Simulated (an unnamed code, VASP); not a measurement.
# Te2Pd (Merenskyite): VASP beside the unnamed code

Aim: how closely do two programs agree when they are given the same cell, functional and k mesh? The cell is taken from a series of runs on this material, whose earlier steps may have relaxed, scaled, displaced or heated it; both programs get it as it stands.

Program: the unnamed code. Level of theory: plane waves, with VASP 6.6.1 beside it; PBEsol. Results are calculated unless marked as measured.

### 1. The structure

The structure is trigonal, space group P-3m1 (No. 164). Conventional cell: a = 4.038 Å, b = 4.038 Å, c = 5.087 Å, α = 90.00°, β = 90.00°, γ = 120.00°. Te has 3 Pd at 2.70 Å nearest. Nearest to Pd lie 6 Te at 2.70 Å. Farther neighbours and most contacts between anions are not listed.

### 2. The unnamed code: relaxation of cell and atoms, PBEsol

The unnamed code runs on its PAW soft_1 files.

The relaxed volume is the usual yardstick between codes: in a stiff, nearly cubic crystal its relative difference is about their pressure difference at one cell divided by the bulk modulus.

input.yaml reads:

```yaml
crystal:
  lattice:
    - [4.038497304, 0.0, 0.0]
    - [-2.019248652, 3.4974412584, 0.0]
    - [0.0, 0.0, 5.0874490494]
  atoms:
    - { symbol: Te, position: [0.3333333333, 0.6666666667, 0.2658949044] }
    - { symbol: Te, position: [0.6666666667, 0.3333333333, 0.7341050956] }
    - { symbol: Pd, position: [0.0, 0.0, 0.0] }
kpoints:
  mp_grid: { grid: [9, 9, 6] }
hamiltonian:
  xc: pbesol
  pseudopotentials: { kind: paw, paw: { folder: soft_1 }, xc_functional: pbe }
scf:
  occupations: { method: gaussian, width: 0.1 }
output:
  forces: true
  stress: true
  eigenvalues: true
  write_density: true
  write_potential: true
  elf: true
  volumetric_format: npy
relax:
  adjacent_minimum: "off"
  f_tol: 0.005
  max_steps: 80
  cell: { stress_tol: 0.05 }
```

Run with:

```
$ dft run input.yaml --threads 4 --pin off --max-ram 12288MiB --backend cpu --events-out ev --progress --plain --runs-dir out
```

Numbers of over 12 decimals in the logs are rounded to 6 here.

What it wrote:

```text
Engine: dft, aarch64-unknown-linux-gnu
Pseudopotentials: kind: paw
Pseudopotential: Te, paw, valence charge 16, recommended cutoff 420 eV (normal), soft_1/Te.paw
Pseudopotential: Pd, paw, valence charge 18, recommended cutoff 420 eV (normal), soft_1/Pd.paw
Functional definition: PBEsol
  exchange = pbesol_x
  correlation = pbesol_c
Crystal: 3 atoms, lattice volume = 71.857 Å³
Basis set: ecut = 420 eV, 1397 PW (Γ), exchange–correlation on 54×54×72 points (8 copies of the dense FFT grid, shifted against one another)
Bands: 30, of which v1, the nominal top of the filled ones, is band 25 counted from 1 (24 counted from 0)
Symmetry: 12 space group operations
Space group: P-3m1 (ITA 164), of the structure as read, at distance tolerance 4.2e-5 Å
k-points: 62 of 486
Non-local potential: Te, projectors of the file, l = 0: 2, l = 1: 2, l = 2: 2, l = 3: 1
Non-local potential: Pd, projectors of the file, l = 0: 2, l = 1: 2, l = 2: 2, l = 3: 1
PAW form: soft (Blöchl's): semilocal exchange-correlation on the pseudo side does not see the compensation charge
PAW frozen core: Te, regenerated for the run's functional, and the local potential with it (the file was generated under x = pbe(κ = 0.804, μ = 0.219515), c = pbe(β = 0.066725))
PAW frozen core: Pd, regenerated for the run's functional, and the local potential with it (the file was generated under x = pbe(κ = 0.804, μ = 0.219515), c = pbe(β = 0.066725))
PAW one-centre angular grid: Te, 590 points (default); XC on 64 Gauss nodes
PAW one-centre angular grid: Pd, 590 points (default); XC on 64 Gauss nodes
Initial density: superposition of atomic densities (chi_scale 0.1, normalization cell, long waves kept (reshape's long-wave potential 0.00 eV rms))
Initial wavefunctions: pseudopotential atomic-orbital guess
Functional: x = pbesol(κ = 0.804, μ = 0.123457), c = pbesol(β = 0.046)
SCF iter   1: F=—  HF=-20715.287082 eV  |F-HF|=—  |Δ(HF+E_count)|=         —  Δρ=1.70e-1  dr2=3.26e1  ethr=3.10e-3  ⟨swp⟩=7.9  Hψ=8873  notcnv=0
preconditioner: auto → Resta (q_TF=auto, 2.568 Å⁻¹)  ε∞=6.9  [insulator: Δε(μ)=0.178 eV  Ē_g=8.456 eV  σ=0.100 eV  W_gap=0.77  n_scr=22 (ndim 8)  ℏωp=20.5 eV  f_vac=0.005  D(μ)=0.18/eV (n_scr^D=0)  ε∞_Penn≈6.9]
SCF iter   2: F=—  HF=-20711.724053 eV  |F-HF|=—  |Δ(HF+E_count)|=    3.56e0  Δρ=6.12e-2  dr2=5.01e0  ethr=3.10e-3  ⟨swp⟩=3.0  Hψ=4415  notcnv=0  defer=41
preconditioner: auto → Kerker (q_TF=auto, 2.568 Å⁻¹)  [metal: Δε(μ)=0.028 eV  Ē_g=8.576 eV  σ=0.100 eV  W_gap=0.15  n_scr=22 (ndim 8)  ℏωp=20.5 eV  f_vac=0.007  D(μ)=1.40/eV (n_scr^D=8)]
SCF iter   3: F=—  HF=-20711.064068 eV  |F-HF|=—  |Δ(HF+E_count)|=   6.60e-1  Δρ=1.36e-2  dr2=2.48e-1  ethr=3.10e-3  ⟨swp⟩=2.4  Hψ=2960  notcnv=0  defer=39
SCF iter   4: F=—  HF=-20711.014821 eV  |F-HF|=—  |Δ(HF+E_count)|=   4.92e-2  Δρ=2.14e-3  dr2=6.39e-3  ethr=4.96e-4  ⟨swp⟩=2.4  Hψ=2779  notcnv=0  defer=40
SCF iter   5: F=—  HF=-20711.014321 eV  |F-HF|=—  |Δ(HF+E_count)|=   5.01e-4  Δρ=5.68e-4  dr2=5.79e-4  ethr=1.28e-5  ⟨swp⟩=1.8  Hψ=2390  notcnv=0  defer=40
SCF iter   6: F=—  HF=-20711.014247 eV  |F-HF|=—  |Δ(HF+E_count)|=   7.41e-5  Δρ=2.25e-4  dr2=6.86e-5  ethr=1.16e-6  ⟨swp⟩=2.5  Hψ=2975  notcnv=0  defer=40
SCF iter   7: F=—  HF=-20711.014243 eV  |F-HF|=—  |Δ(HF+E_count)|=   3.23e-6  Δρ=6.83e-5  dr2=6.74e-6  ethr=1.37e-7  ⟨swp⟩=2.0  Hψ=3072  notcnv=0  defer=40
SCF iter   8: F=—  HF=-20711.014243 eV  |F-HF|=—  |Δ(HF+E_count)|=   8.61e-7  Δρ=2.59e-5  dr2=8.74e-7  ethr=1.35e-8  ⟨swp⟩=2.0  Hψ=3121  notcnv=0  defer=40
SCF iter   9: F=-20711.014242 eV  HF=-20711.014242 eV  |F-HF|=1.47e-8  |Δ(HF+E_count)|=   6.47e-8  Δρ=8.12e-6  dr2=8.29e-8  ethr=2.00e-10  ⟨swp⟩=12.8  Hψ=14846  notcnv=0
SCF 1 converged in 9 iterations: F = -20711.014242 eV  dr2 = 8.29e-8
  greatest PAW one-centre occupation: 0.999 electrons in one spin orbital (limit 2), on the Pd atom at site 2 (counted from 0), in its partial waves of l = 0
relax step   1: F+E_penalty+E_count = -20711.01424247 eV  Δ(F+E_penalty+E_count) = +0.000e0 eV  max|allowed force component| = 1.747e-2 eV/Å  Δτ_max = 0.0000 Å  P = -0.035 GPa  Ω = 71.857 Å³  (9 SCF iters, dr2 threshold 1.00e-7 eV, accepted)
[...]
relax step   4: F+E_penalty+E_count = -20711.01466406 eV  Δ(F+E_penalty+E_count) = -5.531e-5 eV  max|allowed force component| = 8.217e-3 eV/Å  Δτ_max = 0.0019 Å  P = -0.046 GPa  Ω = 71.820 Å³  energy of the carried Pulay correction = +9.353e-6 eV  (6 SCF iters, dr2 threshold 7.33e-8 eV, accepted)
[...]
relax step   5: F+E_penalty+E_count = -20711.01467795 eV  Δ(F+E_penalty+E_count) = -1.389e-5 eV  max|allowed force component| = 9.411e-5 eV/Å  Δτ_max = 0.0007 Å  P = -0.002 GPa  Ω = 71.799 Å³  energy of the carried Pulay correction = +1.460e-5 eV  (6 SCF iters, dr2 threshold 4.22e-9 eV, accepted)
[...]
relax step   6: F+E_penalty+E_count = -20711.01465132 eV  Δ(F+E_penalty+E_count) = +2.663e-5 eV  max|allowed force component| = 9.654e-5 eV/Å  Δτ_max = 0.0000 Å  P = -0.002 GPa  Ω = 71.799 Å³  stress off target by 2.99e-3 GPa  SCF on the basis re-selected at this cell (its energy is not comparable with the rows above)  (9 SCF iters)
basis re-selected at this cell: Δ(F+E_penalty+E_count) = +2.663e-5 eV, ΔP = +0.000 GPa vs the last step (what re-selecting the basis moved, of the pressure what is left beyond the Pulay correction that the steps carried, after the strain that the cell walked since its last selection, with what the two solves' SCF thresholds leave and, on support functions, any second-order correction that the steps lacked; it is no measure of the basis error at this ecutwfc). The dense FFT grid was sized anew with the basis: this SCF ran on 30×30×36 points, the steps before it on 27×27×36, so part of this shift can come from that change (see relax.cell in the input reference). [rest of the remark cut]
SCF converged after 9 iterations
Free energy (F): -20711.014651 eV
Harris-Foulkes:  -20711.014651 eV  (|F-HF|=0.00e0)
Internal energy: -20711.009784 eV  (E = F + TS)
E sigma→0 (E₀):  -20711.012218 eV
Entropy (-TS):   -0.004867 eV (-1.622 meV/atom)
Fermi energy:    12.982503 eV
--- Per-component energies (eV) ---
  E_band       = -678.956825
  E_kinetic    = 794.888500
  E_local      = -5492.518398  (includes V_loc(G=0)·N_el)
  E_nonlocal   = 507.014950
  E_hartree    = 2553.778320
  E_xc         = -382.696654
  E_vxc        = -381.126015  (∫ρ·V_xc dr)
  E_paw        = -12929.957861  (= ΣΔE_a)
  E_vpaw       = -1214.772881  (= ΣTr[D̂ρ^β])
  E_aug_tail   = 0.000380  (compensation charges beyond the density's cutoff)
  E_ewald      = -5762.571169
  E_core_change = 1.052148  (= ΣΔE_core)
  E_smearing   = -0.004867  (= −TS)
  E_closure    = 0.000000  (closes the sum)
  Σ components = -20711.014651   (vs F -20711.014651, Δ=0.00e0)
--- Forces (eV/Å), atoms counted from 1 ---
  atom   1  Te    -0.00000000    -0.00000000    -0.00009654
  atom   2  Te     0.00000000     0.00000000     0.00009654
  atom   3  Pd     0.00000000     0.00000000     0.00000000
  max |Σ_I F_I| component: 1.39e-17 eV/Å
--- Stress (GPa, compression-positive) ---
       -0.002993      -0.000000      -0.000000
       -0.000000      -0.002993      -0.000000
       -0.000000      -0.000000      -0.000341
  P = ⅓ Tr σ = -0.0021 GPa (-0.021 kbar)
--- Band table (eV; the first three rows and the last of 62) ---
  k-point 0: bands = [... 21 lower, 10.6684, 12.9109, 12.9109, 13.6180, 13.6180, 14.9506, 15.9066, 18.1257, ... 1 higher]
  k-point 1: bands = [... 21 lower, 10.7037, 12.5704, 12.5704, 14.0390, 14.0390, 14.2815, 16.1531, 18.5597, ... 1 higher]
  k-point 2: bands = [... 21 lower, 10.8463, 12.1722, 12.1722, 12.9942, 14.6411, 14.6411, 16.9338, 18.6717, ... 1 higher]
  k-point 61: bands = [... 21 lower, 9.3386, 9.8066, 10.4024, 10.4024, 15.6371, 15.6371, 20.1936, 20.3096, ... 1 higher]
--- Relaxed structure (5 steps of the walk, 5 accepted, 1 SCFs on fresh bases) ---
  F+E_penalty+E_count = -20711.01465132 eV   max|allowed force component| = 9.654e-5 eV/Å   (the final SCF, on the basis selected at the relaxed cell)
  cell:  # Å, volume = 71.7989 Å³
    - [4.046980, 0, 0]
    - [-2.023490, 3.504787, 0]
    - [0, 0, 5.062034]
  atoms:
    - { symbol: Te, position: [0.333333, 0.666667, 0.265586] }
    - { symbol: Te, position: [0.666667, 0.333333, 0.734414] }
    - { symbol: Pd, position: [0, 0, 0] }
```

Elapsed: 11 s, on 4 threads of Arm Neoverse V2, shared host; peak memory 0.44 GiB.

Reading the cycles: dr2 is the Hartree energy of the density residual (eV), the measure of convergence; HF is the Harris–Foulkes estimate of the energy, which meets the free energy F at convergence.

### 3. VASP: relaxation of cell and atoms, PBEsol

The same cell, functional, mesh and smearing now go to VASP, with its own data sets.

Lines of VASP's logs that name or quote its potential files are left out.

INCAR reads:

```
SYSTEM = Te2Pd
ALGO = Normal
EDIFF = 1E-6
EDIFFG = -0.005
ENCUT = 600
GGA = PS
IBRION = 2
ISIF = 3
ISMEAR = 0
LASPH = .True.
LCHARG = .False.
LREAL = .False.
LWAVE = .False.
NELM = 100
NSW = 100
PREC = Accurate
SIGMA = 0.1
```

POSCAR reads:

```
Te2Pd
1.0
    4.0384973040      0.0000000000      0.0000000000
   -2.0192486520      3.4974412584      0.0000000000
    0.0000000000      0.0000000000      5.0874490494
Te Pd
2 1
Direct
    0.3333333333      0.6666666667      0.2658949044
    0.6666666667      0.3333333333      0.7341050956
    0.0000000000      0.0000000000      0.0000000000
```

KPOINTS reads:

```
k-points
0
Gamma
  9 9 6
  0 0 0
```

Potentials, in the order of the species: Te and Pd (PBE family, release 64).

Run with:

```
$ mpirun -np 1 vasp_std > vasp.out
```

What it wrote:

```text
[banner, memory and clock lines left out]
POSCAR found type information on POSCAR TePd
 POSCAR found :  2 types and       3 ions
|                                                                             |
|                                                                             |
|     You enforced a specific xc type in the INCAR file but a different       |
|     [... a line on the potential file left out ...]
|     I HOPE YOU KNOW WHAT YOU ARE DOING!                                     |
|                                                                             |

 LDA part: xc-table for (Slater+PW92), standard interpolation
 POSCAR, INCAR and KPOINTS ok, starting setup
 FFT: planning ... GRIDC
 FFT: planning ... GRID_SOFT
 FFT: planning ... GRID
 WAVECAR not read
 entering main loop
N       E                     dE             d eps       ncg     rms          rms(c)
DAV:   1     0.118389299388E+03    0.11839E+03   -0.10044E+04  1860   0.140E+03
DAV:   2    -0.922416584885E+01   -0.12761E+03   -0.12489E+03  2231   0.244E+02
DAV:   3    -0.143715011639E+02   -0.51473E+01   -0.50524E+01  2301   0.504E+01
DAV:   4    -0.144426408682E+02   -0.71140E-01   -0.71077E-01  2332   0.618E+00
DAV:   5    -0.144440740908E+02   -0.14332E-02   -0.14332E-02  2371   0.811E-01    0.121E+01
DAV:   6    -0.142700083932E+02    0.17407E+00   -0.19848E+00  1902   0.154E+01    0.765E+00
DAV:   7    -0.141727089317E+02    0.97299E-01   -0.73374E-01  1902   0.108E+01    0.372E+00
DAV:   8    -0.141356742178E+02    0.37035E-01   -0.13469E-01  1993   0.390E+00    0.956E-01
DAV:   9    -0.141348446049E+02    0.82961E-03   -0.68888E-03  2273   0.724E-01    0.587E-01
DAV:  10    -0.141345811768E+02    0.26343E-03   -0.19373E-03  2056   0.327E-01    0.940E-02
DAV:  11    -0.141345141611E+02    0.67016E-04   -0.36271E-04  2063   0.172E-01    0.282E-02
DAV:  12    -0.141345166349E+02   -0.24738E-05   -0.25829E-05  2175   0.364E-02    0.256E-02
DAV:  13    -0.141345169041E+02   -0.26917E-06   -0.75009E-06  2084   0.271E-02
   1 F= -.14134517E+02 E0= -.14132107E+02  d E =-.141345E+02
[... from here on, the cycles between the ionic steps are left out ...]
   2 F= -.14134784E+02 E0= -.14132382E+02  d E =-.266648E-03
   3 F= -.14134921E+02 E0= -.14132523E+02  d E =-.403789E-03
   4 F= -.14134844E+02 E0= -.14132439E+02  d E =-.326665E-03
   5 F= -.14134947E+02 E0= -.14132549E+02  d E =-.430276E-03
   6 F= -.14134947E+02 E0= -.14132549E+02  d E =-.430043E-03
   7 F= -.14134940E+02 E0= -.14132526E+02  d E =0.698085E-05
   8 F= -.14134952E+02 E0= -.14132548E+02  d E =-.499921E-05
   9 F= -.14134953E+02 E0= -.14132546E+02  d E =-.595025E-05
  10 F= -.14134952E+02 E0= -.14132549E+02  d E =-.533413E-05
  11 F= -.14134952E+02 E0= -.14132547E+02  d E =-.533661E-05
  12 F= -.14134952E+02 E0= -.14132547E+02  d E =-.520116E-05
  13 F= -.14134952E+02 E0= -.14132547E+02  d E =-.522203E-05
       N       E                     dE             d eps       ncg     rms          rms(c)
DAV:   1    -0.141349714290E+02   -0.19263E-04   -0.73326E-04  1895   0.216E-01    0.283E-02
DAV:   2    -0.141349633697E+02    0.80593E-05   -0.12728E-04  1909   0.133E-01    0.200E-02
DAV:   3    -0.141349578521E+02    0.55176E-05   -0.18629E-05  2028   0.553E-02    0.538E-03
DAV:   4    -0.141349573346E+02    0.51752E-06   -0.39361E-06  1902   0.123E-02
  14 F= -.14134957E+02 E0= -.14132541E+02  d E =-.516560E-05
[... lines that VASP prints between these steps are left out, but for these:]
 ZBRENT: increasing intervall
 ZBRENT: bracketing found
 ZBRENT: interpolating
 ZBRENT: interpolating
 ZBRENT: interpolating
 ZBRENT: interpolating
 ZBRENT: interpolating
 ZBRENT: bisectioning
 ZBRENT: interpolating
 reached required accuracy - stopping structural energy minimisation
```

(Continued in part 2 of 2.)

[Lines on the potential files, build, host, timing and source positions are cut from VASP's logs without a mark.]

[Logs are printed without paths, hosts, clocks, repeated set-up lines and the standing remarks that a program may print on its own settings, such as how far it seeks lower states.]

[Hosts, paths, dates, database ids (printed as entryN), source tags and the programs' standing remarks are cut or masked in the printed files.]

[VASP runs that did not converge can be left out without a line of their own.]
